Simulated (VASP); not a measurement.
# Nb3Pd (Cmmm) in VASP: a series of runs

Nb3Pd is run at these levels: PBEsol; tasks: single point.

All numbers are computed with VASP 6.6.1; they aren't measurements. Logs are shortened: lines on timing, memory, paths and dates and some standing lists are left out, and cuts for length are marked.

## Step 1: The cell of the first run

It takes space group Cmmm (No. 65, orthorhombic). Conventional cell: a = 3.375 Å, b = 4.344 Å, c = 8.891 Å, α = 90.00°, β = 90.00°, γ = 90.00°. Pd (site symmetry mmm) has 8 Nb at 2.72 to 3.04 Å and 6 Pd at 2.75 to 3.37 Å within 3.6 Å. Nb (site symmetry mm2) has 4 Pd at 2.72 to 3.04 Å and 10 Nb at 2.75 to 3.37 Å within 3.6 Å. Within 3.6 Å of Nb (site symmetry mmm) lie 14 Nb at 2.75 to 3.37 Å.

## Step 2: Single point, PBEsol (16.29 Å³/atom)

INCAR

```
PREC     = Accurate       # precision mode
ENCUT    = 520            # plane-wave cutoff, eV
EDIFF    = 1E-6           # SCF threshold, eV
ISMEAR   = -1             # smearing method
SIGMA    = 0.05           # smearing width, eV
LREAL    = F              # projectors in reciprocal space
LASPH    = T              # aspherical terms in the spheres
NELM     = 80             # most SCF steps
ALGO     = Fast           # electronic algorithm
ISIF     = 2              # what is computed and relaxed
LWAVE    = F              # write WAVECAR
LCHARG   = F              # write CHGCAR
GGA      = PS             # functional
NBANDS   = 32             # bands
```

KPOINTS

```
regular mesh
0
Gamma
  10 10 3
```

POSCAR

```
Nb3Pd
1.0
    1.6874276350     -2.1720974736      0.0000000000
    1.6874276350      2.1720974736      0.0000000000
    0.0000000000      0.0000000000      8.8914229178
Pd Nb
1 3
Direct
    0.0000000000      0.0000000000      0.0000000000
    0.5000000000      0.5000000000      0.2397943000
    0.0000000000      0.0000000000      0.5000000000
    0.5000000000      0.5000000000      0.7602057000
```

Potentials or basis: VASP PAW PBE potentials, release 64 (Pd, Nb_sv).

Started as:

```
> cat potpaw_PBE.64/Pd/POTCAR potpaw_PBE.64/Nb_sv/POTCAR > POTCAR
> mpirun -np 1 vasp_std > vasp.out
```

OUTCAR:

```text
PREC = Accurate
   ENCUT = 520
   EDIFF = 1E-6
   ISMEAR = -1
   LREAL = F
   LASPH = T
   NELM = 80
   ISIF = 2
   GGA = PS

 ion  position               nearest neighbor table
   1  0.000  0.000  0.000-   2 2.72   4 2.72   2 2.72   4 2.72   2 3.04   4 3.04   2 3.04   4 3.04

   2  0.500  0.500  0.240-   1 2.72   1 2.72   3 2.86   3 2.86   1 3.04   1 3.04
   3  0.000  0.000  0.500-   2 2.86   4 2.86   2 2.86   4 2.86
   4  0.500  0.500  0.760-   1 2.72   1 2.72   3 2.86   3 2.86   1 3.04   1 3.04

  LATTYP: Found a base centered orthorhombic cell.
 ALAT       =     3.3748552700
 B/A-ratio  =     1.2872240732
 C/A-ratio  =     2.6346086592

  Lattice vectors:

 A1 = (   1.6874276350,  -2.1720974736,   0.0000000000)
 A2 = (   1.6874276350,   2.1720974736,   0.0000000000)
 A3 = (   0.0000000000,   0.0000000000,   8.8914229178)

Analysis of symmetry for initial positions (statically):
=====================================================================
 Subroutine PRICEL returns:
 Original cell was already a primitive cell.

 Routine SETGRP: Setting up the symmetry group for a
 base centered orthorhombic supercell.

 Subroutine GETGRP returns: Found  8 space group operations
 (whereof  8 operations were pure point group operations)
 out of a pool of  8 trial point group operations.

The static configuration has the point symmetry D_2h.

Analysis of symmetry for dynamics (positions and initial velocities):
=====================================================================
 Subroutine PRICEL returns:
 Original cell was already a primitive cell.

 Routine SETGRP: Setting up the symmetry group for a
 base centered orthorhombic supercell.

 Subroutine GETGRP returns: Found  8 space group operations
 (whereof  8 operations were pure point group operations)
 out of a pool of  8 trial point group operations.

The dynamic configuration has the point symmetry D_2h.

 Subroutine INISYM returns: Found  8 space group operations
 (whereof  8 operations are pure point group operations),
 and found     1 'primitive' translations

----------------------------------------------------------------------------------------

                                     Primitive cell

  volume of cell :      65.1787

  direct lattice vectors                    reciprocal lattice vectors
     1.687427635 -2.172097474  0.000000000     0.296309003 -0.230192248  0.000000000
     1.687427635  2.172097474  0.000000000     0.296309003  0.230192248  0.000000000
     0.000000000  0.000000000  8.891422918     0.000000000  0.000000000  0.112467938

  length of vectors
     2.750530759  2.750530759  8.891422918     0.375216599  0.375216599  0.112467938

  position of ions in fractional coordinates (direct lattice)
     0.000000000  0.000000000  0.000000000
     0.500000000  0.500000000  0.239794300
     0.000000000  0.000000000  0.500000000
     0.500000000  0.500000000  0.760205700

  ion indices of the primitive-cell ions
   primitive index   ion index
                 1           1
                 2           2
                 3           3
                 4           4

----------------------------------------------------------------------------------------

 KPOINTS: regular mesh

Automatic generation of k-mesh.
 Grid dimensions read from file:
 generate k-points for:   10   10    3

 Generating k-lattice:

  Cartesian coordinates                     Fractional coordinates (reciprocal lattice)
     0.029630900 -0.023019225  0.000000000     0.100000000  0.000000000  0.000000000
     0.029630900  0.023019225  0.000000000     0.000000000  0.100000000  0.000000000
     0.000000000  0.000000000  0.037489313     0.000000000  0.000000000  0.333333333

  Length of vectors
     0.037521660  0.037521660  0.037489313

  Shift w.r.t. Gamma in fractional coordinates (k-lattice)
     0.000000000  0.000000000  0.000000000

 Subroutine IBZKPT returns following result:
 ===========================================

 Found     62 irreducible k-points:

 Following reciprocal coordinates:
            Coordinates               Weight
  0.000000  0.000000  0.000000      1.000000
  0.100000  0.000000  0.000000      4.000000
  0.200000  0.000000  0.000000      4.000000
  0.300000  0.000000  0.000000      4.000000
  0.400000  0.000000  0.000000      4.000000
  0.500000  0.000000  0.000000      2.000000
[... 16 lines left out ...]
  0.300000  0.300000  0.000000      2.000000
  0.400000  0.300000  0.000000      4.000000
 [... further k-points ...]
   k-points           NKPTS =     62   k-points in BZ     NKDIM =     62   number of bands    NBANDS=     32
   number of dos      NEDOS =    301   number of ions     NIONS =      4
   total plane-waves  NPLWV =  28000
   dimension x,y,z NGX =    20 NGY =   20 NGZ =   70
   dimension x,y,z NGXF=    40 NGYF=   40 NGZF=  140
   ions per type =               1   3
   NGX,Y,Z   is equivalent  to a cutoff of  12.09, 12.09, 13.09 a.u.
   NGXF,Y,Z  is equivalent  to a cutoff of  24.18, 24.18, 26.18 a.u.
 SYSTEM =  unknown system
   PREC   = accura    normal or accurate (medium, high low for compatibility)
   ISTART =      0    job   : 0-new  1-cont  2-samecut
   ICHARG =      2    charge: 1-file 2-atom 10-const
   ISPIN  =      1    spin polarized calculation?
   LNONCOLLINEAR =      F non collinear calculations
   LSORBIT =      F    spin-orbit coupling
   LASPH  =      T    aspherical Exc in radial PAW
   ENCUT  =  520.0 eV  38.22 Ry    6.18 a.u.   5.11  5.11 16.53*2*pi/ulx,y,z
   NELM   =     80;   NELMIN=  2; NELMDL= -5     # of ELM steps
   EDIFF  = 0.1E-05   stopping-criterion for ELM
   LREAL  =      F    real-space projection
   EDIFFG = 0.1E-04   stopping-criterion for IOM
   NSW    =      0    number of steps for IOM
   IBRION =     -1    ionic relax: 0-MD 1-quasi-New 2-CG
   NFREE  =      0    steps in history (QN), initial steepest desc. (CG)
   ISIF   =      2    stress and relaxation
   ISYM   =      2    0-nonsym 1-usesym 2-fastsym
   POTIM  = 0.5000    time-step for ionic-motion
   TEBEG  =    0.0;   TEEND  =   0.0 temperature during run
   PSTRESS=    0.0 pullay stress
   NELECT =      49.0000    total number of electrons
   NUPDOWN=      -1.0000    fix difference up-down
   EMIN   =  10.00;   EMAX   =-10.00  energy-range for DOS
   EFERMI =   0.00;   METHOD = LEGACY
   ISMEAR =    -1;   SIGMA  =   0.05  broadening in eV -4-tet -1-fermi 0-gaus
   EFERMI_NEDOS =   21; number of points for ismear=-14 and -15
   IALGO  =     68    algorithm
   IMIX   =      4    mixing-type and parameters
     AMIX     =   0.40;   BMIX     =  1.00
     AMIX_MAG =   1.60;   BMIX_MAG =  1.00
  volume/ion in A,a.u.               =      16.29       109.96
  Fermi-wavevector in a.u.,A,eV,Ry     =   1.488578  2.813005 30.148669  2.215865
  Thomas-Fermi vector in A             =   2.601595
   LORBIT       =      0    0 simple, 1 ext, 2 COOP (PROOUT), +10 PAW based schemes
   GGA     = PS    functional components
   LHFCALC =     F    Hartree Fock is set to
   AEXX    =    0.0000 exact exchange contribution
   IVDW    =     0    specifies the selected vdW correction
   LEPSILON=     F    determine dielectric tensor
   LRPA    =     F    only Hartree local field effects (RPA)
 non-spin polarized calculation
 RMM-DIIS sequential band-by-band and
  energy-cutoff  :      520.00
  volume of cell :       65.18
 maximum number of plane-waves:      1776
   NGX = 11   NGY = 11   NGZ = 33

 number of electron      48.9999997 magnetization

 Free energy of the ion-electron system (eV)
  ---------------------------------------------------
  ext. energy  EPLUGINS =         0.00000000
  ---------------------------------------------------
  free energy    TOTEN  =       -39.50919722 eV

  energy without entropy =      -39.48270494  energy(sigma->0) =      -39.49595108

 E-fermi :  11.7817     XC(G=0): -13.0855

 val. band max:       11.7742291965   @ k =  -0.4000   0.4000   0.3333
 cond. band min:      11.7864066302   @ k =  -0.4000   0.1000   0.0000
 fundamental gap:      0.0121774337
 Fermi energy:        11.7816514432

 k-point     1 :       0.0000    0.0000    0.0000
  band No.  band energies     occupation
      1     -42.7005      2.00000
      2     -42.6755      2.00000
      3     -42.3009      2.00000
      4     -19.2060      2.00000
      5     -18.8684      2.00000
      6     -18.2290      2.00000
[... 24 lines left out ...]
     31      15.1921      0.00000
     32      15.6267      0.00000

 k-point     2 :       0.1000    0.0000    0.0000
  band No.  band energies     occupation
      1     -42.6819      2.00000
      2     -42.6590      2.00000
      3     -42.2863      2.00000
      4     -19.1729      2.00000
      5     -18.8642      2.00000
      6     -18.3004      2.00000
[... 24 lines left out ...]
     31      14.9484      0.00000
     32      15.4578      0.00000

 k-point     3 :       0.2000    0.0000    0.0000
  band No.  band energies     occupation
      1     -42.6325      2.00000
      2     -42.6155      2.00000
      3     -42.2482      2.00000
      4     -19.0904      2.00000
      5     -18.8750      2.00000
      6     -18.5922      2.00000
[... 24 lines left out ...]
     31      15.0767      0.00000
     32      15.3945      0.00000

 k-point     4 :       0.3000    0.0000    0.0000
  band No.  band energies     occupation
      1     -42.5704      2.00000
      2     -42.5612      2.00000
      3     -42.2009      2.00000
      4     -19.1126      2.00000
      5     -19.0055      2.00000
      6     -18.9208      2.00000
[... 654 lines left out ...]
     31      13.7107      0.00000
     32      13.7315      0.00000

 k-point    23 :       0.3000    0.3000    0.0000
  band No.  band energies     occupation
      1     -42.4515      2.00000
      2     -42.4514      2.00000
      3     -42.0995      2.00000
      4     -19.0124      2.00000
      5     -18.9410      2.00000
      6     -18.9273      2.00000
[... 24 lines left out ...]
     31      15.5311      0.00000
     32      15.6652      0.00000

 k-point    24 :       0.4000    0.3000    0.0000
  band No.  band energies     occupation
      1     -42.4155      2.00000
      2     -42.4141      2.00000
      3     -42.0607      2.00000
      4     -19.2084      2.00000
      5     -19.2024      2.00000
      6     -19.0141      2.00000
[... 24 lines left out ...]
     31      15.6577      0.00000
     32      15.9778      0.00000

 [... further k-points ...]

------------------------ aborting loop because EDIFF is reached ----------------------------------------

  FORCE on cell =-STRESS in cart. coord.  units (eV):
  Direction    XX          YY          ZZ          XY          YZ          ZX
  --------------------------------------------------------------------------------------
  -------------------------------------------------------------------------------------
  Total        2.0588100      1.7793950      1.7694178      0.0000000      0.0000000      0.0000000
  in kB       50.6082266     43.7398430     43.4945900      0.0000000      0.0000000      0.0000000
  external PRESSURE =      45.9475532 kB  Pullay stress =       0.0000000 kB

 VOLUME and BASIS-vectors are now :
 -----------------------------------------------------------------------------
  energy-cutoff  :      520.00
  volume of cell :       65.18
      direct lattice vectors                 reciprocal lattice vectors
     1.687427635 -2.172097474  0.000000000     0.296309003 -0.230192248  0.000000000
     1.687427635  2.172097474  0.000000000     0.296309003  0.230192248  0.000000000
     0.000000000  0.000000000  8.891422918     0.000000000  0.000000000  0.112467938

 POSITION                                       TOTAL-FORCE (eV/Angst)
 -----------------------------------------------------------------------------------
      0.00000      0.00000      0.00000         0.000000      0.000000      0.000000
      1.68743      0.00000      2.13211         0.000000      0.000000      0.003311
      0.00000      0.00000      4.44571         0.000000      0.000000      0.000000
      1.68743      0.00000      6.75931        -0.000000      0.000000     -0.003311
 -----------------------------------------------------------------------------------
    total drift:                                0.000000      0.000000      0.000000

  FREE ENERGIE OF THE ION-ELECTRON SYSTEM (eV)
  ---------------------------------------------------
  free  energy   TOTEN  =       -39.5091972217 eV

  energy  without entropy=      -39.4827049359  energy(sigma->0) =      -39.49595108
```

It took 3.5 min on 1 thread of Intel Xeon Platinum 8488C (Sapphire Rapids), shared host; peak memory 0.24 GiB.

What came out:

* Free energy: -39.5092 eV
* Pressure: 4.6 GPa
* Largest force: 0.003 eV/Å
* Band gap on the k mesh: zero (an odd number of electrons rules out a gap without spin polarisation)

Forces on the atoms (eV/Å):
```
Pd   0.000  0.000  0.000
Nb   0.000  0.000  0.003
Nb   0.000  0.000  0.000
Nb   0.000  0.000 -0.003
```

Stress tensor (GPa, compression positive):
```
5.06 0.00 0.00
0.00 4.37 0.00
0.00 0.00 4.35
```

Levels at points of the mesh, in eV from the Fermi level:
```tsv
k point	band 22	band 23	band 24	band 25	band 26	band 27
(0.00, 0.00, 0.00)	-1.81	-1.68	-0.75	-0.32	0.48	1.51
(0.50, 0.00, 0.00)	-1.17	-1.16	-1.06	1.56	1.74	2.07
(0.50, 0.50, 0.00)	-0.99	-0.49	-0.12	1.95	2.55	2.85
```

Caveat: the cell stands under pressure; the PAW data sets were made with another functional, which shifts forces and pressure a little.

(Continued in part 2 of 3.)
